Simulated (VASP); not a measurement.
# CdAg (R-3m) in VASP: single point with PBEsol

Aim: the single point of CdAg with PBEsol.

Program: VASP 6.6.1. These are calculated values, not measurements. Logs are shortened: lines on timing, memory, paths and dates and some standing lists are left out, and cuts for length are marked.

## 1. The cell of the first run

The structure is trigonal, space group R-3m (No. 166). The conventional cell has a = 3.150 Å, b = 3.150 Å, c = 14.529 Å, α = 90.00°, β = 90.00°, γ = 120.00°. Cd (site symmetry -3m) is surrounded by 6 Ag at 3.03 Å and 6 Cd at 3.15 Å. Ag (site symmetry -3m) has 6 Cd at 3.03 Å and 6 Ag at 3.15 Å as nearest neighbours.

The cell comes from a database or a generator and needn't be the stable form of this composition.

## 2. Single point, PBEsol (strained and moved within the space group)

The input, INCAR:

```
ALGO     = Normal         # electronic algorithm
EDIFF    = 1E-7           # SCF threshold, eV
ENCUT    = 520            # plane-wave cutoff, eV
GGA      = PS             # functional
ISIF     = 2              # what is computed and relaxed
ISMEAR   = 0              # smearing method
LASPH    = T              # aspherical terms in the spheres
LCHARG   = T              # write CHGCAR
LELF     = T              # ELF
LREAL    = F              # projectors in reciprocal space
LVHAR    = T            
LWAVE    = F              # write WAVECAR
NBANDS   = 18             # bands
NELM     = 100            # most SCF steps
PREC     = Accurate       # precision mode
SIGMA    = 0.1            # smearing width, eV
```

The input, KPOINTS:

```
k-points
0
Gamma
  18 18 18
```

The input, POSCAR:

```
CdAg
1.0
    1.5748039240      0.9092134695      4.8428467018
   -1.5748039240      0.9092134695      4.8428467018
    0.0000000000     -1.8184269389      4.8428467018
Cd Ag
1 1
Direct
    0.5000000000      0.5000000000      0.5000000000
    0.0000000000      0.0000000000      0.0000000000
```

Potentials or basis: VASP PAW PBE potentials, release 64 (Cd, Ag).

Run with:

```bash
$ cat potpaw_PBE.64/Cd/POTCAR potpaw_PBE.64/Ag/POTCAR > POTCAR
$ mpirun -np 1 vasp_std > vasp.out
```

OUTCAR:

```text
EDIFF = 1E-7
   ENCUT = 520
   GGA = PS
   ISIF = 2
   ISMEAR = 0
   LASPH = T
   LREAL = F
   NELM = 100
   PREC = Accurate

 ion  position               nearest neighbor table
   1  0.500  0.500  0.500-   2 3.03   2 3.03   2 3.03   2 3.03   2 3.03   2 3.03
   2  0.000  0.000  0.000-   1 3.03   1 3.03   1 3.03   1 3.03   1 3.03   1 3.03

  LATTYP: Found a trigonal (rhomboedric) cell.
 ALAT       =     5.1729914662
 COS(alpha) =     0.8146470731

  Lattice vectors:

 A1 = (   1.5748039240,   0.9092134695,   4.8428467018)
 A2 = (  -1.5748039240,   0.9092134695,   4.8428467018)
 A3 = (   0.0000000000,  -1.8184269389,   4.8428467018)

Analysis of symmetry for initial positions (statically):
=====================================================================
 Subroutine PRICEL returns:
 Original cell was already a primitive cell.

 Routine SETGRP: Setting up the symmetry group for a
 trigonal (rhombohedral) supercell.

 Subroutine GETGRP returns: Found 12 space group operations
 (whereof 12 operations were pure point group operations)
 out of a pool of 12 trial point group operations.

The static configuration has the point symmetry D_3d.

Analysis of symmetry for dynamics (positions and initial velocities):
=====================================================================
 Subroutine PRICEL returns:
 Original cell was already a primitive cell.

 Routine SETGRP: Setting up the symmetry group for a
 trigonal (rhombohedral) supercell.

 Subroutine GETGRP returns: Found 12 space group operations
 (whereof 12 operations were pure point group operations)
 out of a pool of 12 trial point group operations.

The dynamic configuration has the point symmetry D_3d.

 Subroutine INISYM returns: Found 12 space group operations
 (whereof 12 operations are pure point group operations),
 and found     1 'primitive' translations

----------------------------------------------------------------------------------------

                                     Primitive cell

  volume of cell :      41.6049

  direct lattice vectors                    reciprocal lattice vectors
     1.574803924  0.909213470  4.842846702     0.317499844  0.183308620  0.068830040
    -1.574803924  0.909213470  4.842846702    -0.317499844  0.183308620  0.068830040
     0.000000000 -1.818426939  4.842846702     0.000000000 -0.366617241  0.068830040

  length of vectors
     5.172991466  5.172991466  5.172991466     0.373022487  0.373022487  0.373022487

  position of ions in fractional coordinates (direct lattice)
     0.500000000  0.500000000  0.500000000
     0.000000000  0.000000000  0.000000000

  ion indices of the primitive-cell ions
   primitive index   ion index
                 1           1
                 2           2

----------------------------------------------------------------------------------------

 KPOINTS: k-points

Automatic generation of k-mesh.
 Grid dimensions read from file:
 generate k-points for:   18   18   18

 Generating k-lattice:

  Cartesian coordinates                     Fractional coordinates (reciprocal lattice)
     0.017638880  0.010183812  0.003823891     0.055555556 -0.000000000 -0.000000000
    -0.017638880  0.010183812  0.003823891    -0.000000000  0.055555556 -0.000000000
     0.000000000 -0.020367624  0.003823891     0.000000000  0.000000000  0.055555556

  Length of vectors
     0.020723471  0.020723471  0.020723471

  Shift w.r.t. Gamma in fractional coordinates (k-lattice)
     0.000000000  0.000000000  0.000000000

 Subroutine IBZKPT returns following result:
 ===========================================

 Found    580 irreducible k-points:

 Following reciprocal coordinates:
            Coordinates               Weight
  0.000000  0.000000  0.000000      1.000000
  0.055556  0.000000 -0.000000      6.000000
  0.111111  0.000000 -0.000000      6.000000
  0.166667  0.000000  0.000000      6.000000
  0.222222  0.000000  0.000000      6.000000
  0.277778  0.000000  0.000000      6.000000
[... 16 lines left out ...]
 -0.277778  0.055556  0.000000     12.000000
 -0.222222  0.055556  0.000000     12.000000
 [... further k-points ...]
   k-points           NKPTS =    580   k-points in BZ     NKDIM =    580   number of bands    NBANDS=     18
   number of dos      NEDOS =    301   number of ions     NIONS =      2
   total plane-waves  NPLWV =  64000
   dimension x,y,z NGX =    40 NGY =   40 NGZ =   40
   dimension x,y,z NGXF=    80 NGYF=   80 NGZF=   80
   ions per type =               1   1
   NGX,Y,Z   is equivalent  to a cutoff of  12.85, 12.85, 12.85 a.u.
   NGXF,Y,Z  is equivalent  to a cutoff of  25.71, 25.71, 25.71 a.u.
 SYSTEM =  unknown system
   PREC   = accura    normal or accurate (medium, high low for compatibility)
   ISTART =      0    job   : 0-new  1-cont  2-samecut
   ICHARG =      2    charge: 1-file 2-atom 10-const
   ISPIN  =      1    spin polarized calculation?
   LNONCOLLINEAR =      F non collinear calculations
   LSORBIT =      F    spin-orbit coupling
   LASPH  =      T    aspherical Exc in radial PAW
   ENCUT  =  520.0 eV  38.22 Ry    6.18 a.u.   9.62  9.62  9.62*2*pi/ulx,y,z
   NELM   =    100;   NELMIN=  2; NELMDL= -5     # of ELM steps
   EDIFF  = 0.1E-06   stopping-criterion for ELM
   LREAL  =      F    real-space projection
   EDIFFG = 0.1E-05   stopping-criterion for IOM
   NSW    =      0    number of steps for IOM
   IBRION =     -1    ionic relax: 0-MD 1-quasi-New 2-CG
   NFREE  =      0    steps in history (QN), initial steepest desc. (CG)
   ISIF   =      2    stress and relaxation
   ISYM   =      2    0-nonsym 1-usesym 2-fastsym
   POTIM  = 0.5000    time-step for ionic-motion
   TEBEG  =    0.0;   TEEND  =   0.0 temperature during run
   PSTRESS=    0.0 pullay stress
   NELECT =      23.0000    total number of electrons
   NUPDOWN=      -1.0000    fix difference up-down
   EMIN   =  10.00;   EMAX   =-10.00  energy-range for DOS
   EFERMI =   0.00;   METHOD = LEGACY
   ISMEAR =     0;   SIGMA  =   0.10  broadening in eV -4-tet -1-fermi 0-gaus
   EFERMI_NEDOS =   21; number of points for ismear=-14 and -15
   IALGO  =     38    algorithm
   IMIX   =      4    mixing-type and parameters
     AMIX     =   0.40;   BMIX     =  1.00
     AMIX_MAG =   1.60;   BMIX_MAG =  1.00
  volume/ion in A,a.u.               =      20.80       140.38
  Fermi-wavevector in a.u.,A,eV,Ry     =   1.343598  2.539032 24.561992  1.805255
  Thomas-Fermi vector in A             =   2.471659
   LORBIT       =      0    0 simple, 1 ext, 2 COOP (PROOUT), +10 PAW based schemes
   GGA     = PS    functional components
   LHFCALC =     F    Hartree Fock is set to
   AEXX    =    0.0000 exact exchange contribution
   IVDW    =     0    specifies the selected vdW correction
   LEPSILON=     F    determine dielectric tensor
   LRPA    =     F    only Hartree local field effects (RPA)
 non-spin polarized calculation
 Gauss-broadening in eV      SIGMA  =   0.10
  energy-cutoff  :      520.00
  volume of cell :       41.60
 maximum number of plane-waves:      1139
   NGX = 19   NGY = 19   NGZ = 19

 number of electron      22.9999998 magnetization

 Free energy of the ion-electron system (eV)
  ---------------------------------------------------
  ext. energy  EPLUGINS =         0.00000000
  ---------------------------------------------------
  free energy    TOTEN  =        -4.45368507 eV

  energy without entropy =       -4.45110684  energy(sigma->0) =       -4.45239596

 E-fermi :   4.4687     XC(G=0): -11.3521

 val. band max:        4.4632870895   @ k =   0.3889   0.2778  -0.0000
 cond. band min:       4.4778309121   @ k =  -0.1111  -0.1667   0.0556
 fundamental gap:      0.0145438226
 Fermi energy:         4.4686727329

 k-point     1 :       0.0000    0.0000    0.0000
  band No.  band energies     occupation
      1      -4.6965      2.00000
      2      -4.3766      2.00000
      3      -4.3766      2.00000
      4      -3.9442      2.00000
      5      -3.9442      2.00000
      6      -3.5448      2.00000
[... 10 lines left out ...]
     17      18.9184      0.00000
     18      20.5651      0.00000

 k-point     2 :       0.0556    0.0000   -0.0000
  band No.  band energies     occupation
      1      -4.6741      2.00000
      2      -4.3850      2.00000
      3      -4.3558      2.00000
      4      -3.9632      2.00000
      5      -3.9465      2.00000
      6      -3.4791      2.00000
[... 10 lines left out ...]
     17      18.7568      0.00000
     18      19.9845      0.00000

 k-point     3 :       0.1111    0.0000   -0.0000
  band No.  band energies     occupation
      1      -4.6195      2.00000
      2      -4.4039      2.00000
      3      -4.2952      2.00000
      4      -4.0174      2.00000
      5      -3.9531      2.00000
      6      -3.2781      2.00000
[... 10 lines left out ...]
     17      17.9853      0.00000
     18      19.1878      0.00000

 k-point     4 :       0.1667    0.0000    0.0000
  band No.  band energies     occupation
      1      -4.5808      2.00000
      2      -4.3973      2.00000
      3      -4.2011      2.00000
      4      -4.0981      2.00000
      5      -3.9630      2.00000
      6      -2.9373      2.00000
[... 375 lines left out ...]
      4      -4.0302      2.00000
      5      -3.7800      2.00000
      6      -1.0245      2.00000
[... 10 lines left out ...]
     17      15.1803      0.00000
     18      17.3362      0.00000

 k-point    23 :      -0.2778    0.0556    0.0000
  band No.  band energies     occupation
      1      -4.6813      2.00000
      2      -4.3345      2.00000
      3      -4.1936      2.00000
      4      -4.0200      2.00000
      5      -3.8865      2.00000
      6      -1.5516      2.00000
[... 10 lines left out ...]
     17      15.7548      0.00000
     18      17.7966      0.00000

 k-point    24 :      -0.2222    0.0556    0.0000
  band No.  band energies     occupation
      1      -4.6166      2.00000
      2      -4.2969      2.00000
      3      -4.2442      2.00000
      4      -4.0353      2.00000
      5      -3.9763      2.00000
      6      -2.1511      2.00000
[... 10 lines left out ...]
     17      16.4215      0.00000
     18      18.0104      0.00000

 [... further k-points ...]
[... 5 lines left out ...]
  --------------------------------------------------------------------------------------
  -------------------------------------------------------------------------------------
  Total       -2.1912051     -2.1912051     -2.0665162      0.0000000     -0.0000000      0.0000000
  in kB      -84.3818970    -84.3818970    -79.5802091      0.0000000     -0.0000000      0.0000000
  external PRESSURE =     -82.7813343 kB  Pullay stress =       0.0000000 kB

 VOLUME and BASIS-vectors are now :
 -----------------------------------------------------------------------------
  energy-cutoff  :      520.00
  volume of cell :       41.60
      direct lattice vectors                 reciprocal lattice vectors
     1.574803924  0.909213470  4.842846702     0.317499844  0.183308620  0.068830040
    -1.574803924  0.909213470  4.842846702    -0.317499844  0.183308620  0.068830040
     0.000000000 -1.818426939  4.842846702     0.000000000 -0.366617241  0.068830040

 POSITION                                       TOTAL-FORCE (eV/Angst)
 -----------------------------------------------------------------------------------
      0.00000      0.00000      7.26427         0.000000      0.000000      0.000000
      0.00000      0.00000      0.00000        -0.000000     -0.000000     -0.000000
 -----------------------------------------------------------------------------------
    total drift:                               -0.000000      0.000000     -0.000000

  FREE ENERGIE OF THE ION-ELECTRON SYSTEM (eV)
  ---------------------------------------------------
  free  energy   TOTEN  =        -4.4536850721 eV

  energy  without entropy=       -4.4511068422  energy(sigma->0) =       -4.45239596
```

Run time: 11 min. Hardware: 1 thread of Intel Xeon Platinum 8375C at 2.90GHz (Ice Lake), shared host; peak memory 0.61 GiB.

Results:

```yaml
Free_energy: -4.4537 eV
Pressure: -8.3 GPa
Band_gap_on_the_k_mesh: none (metal or under the smearing width)
```

Stress tensor (GPa, compression positive):
```
-8.44  0.00  0.00
 0.00 -8.44  0.00
 0.00  0.00 -7.96
```

Caveat: the PAW data sets were made with another functional, which shifts forces and pressure a little.
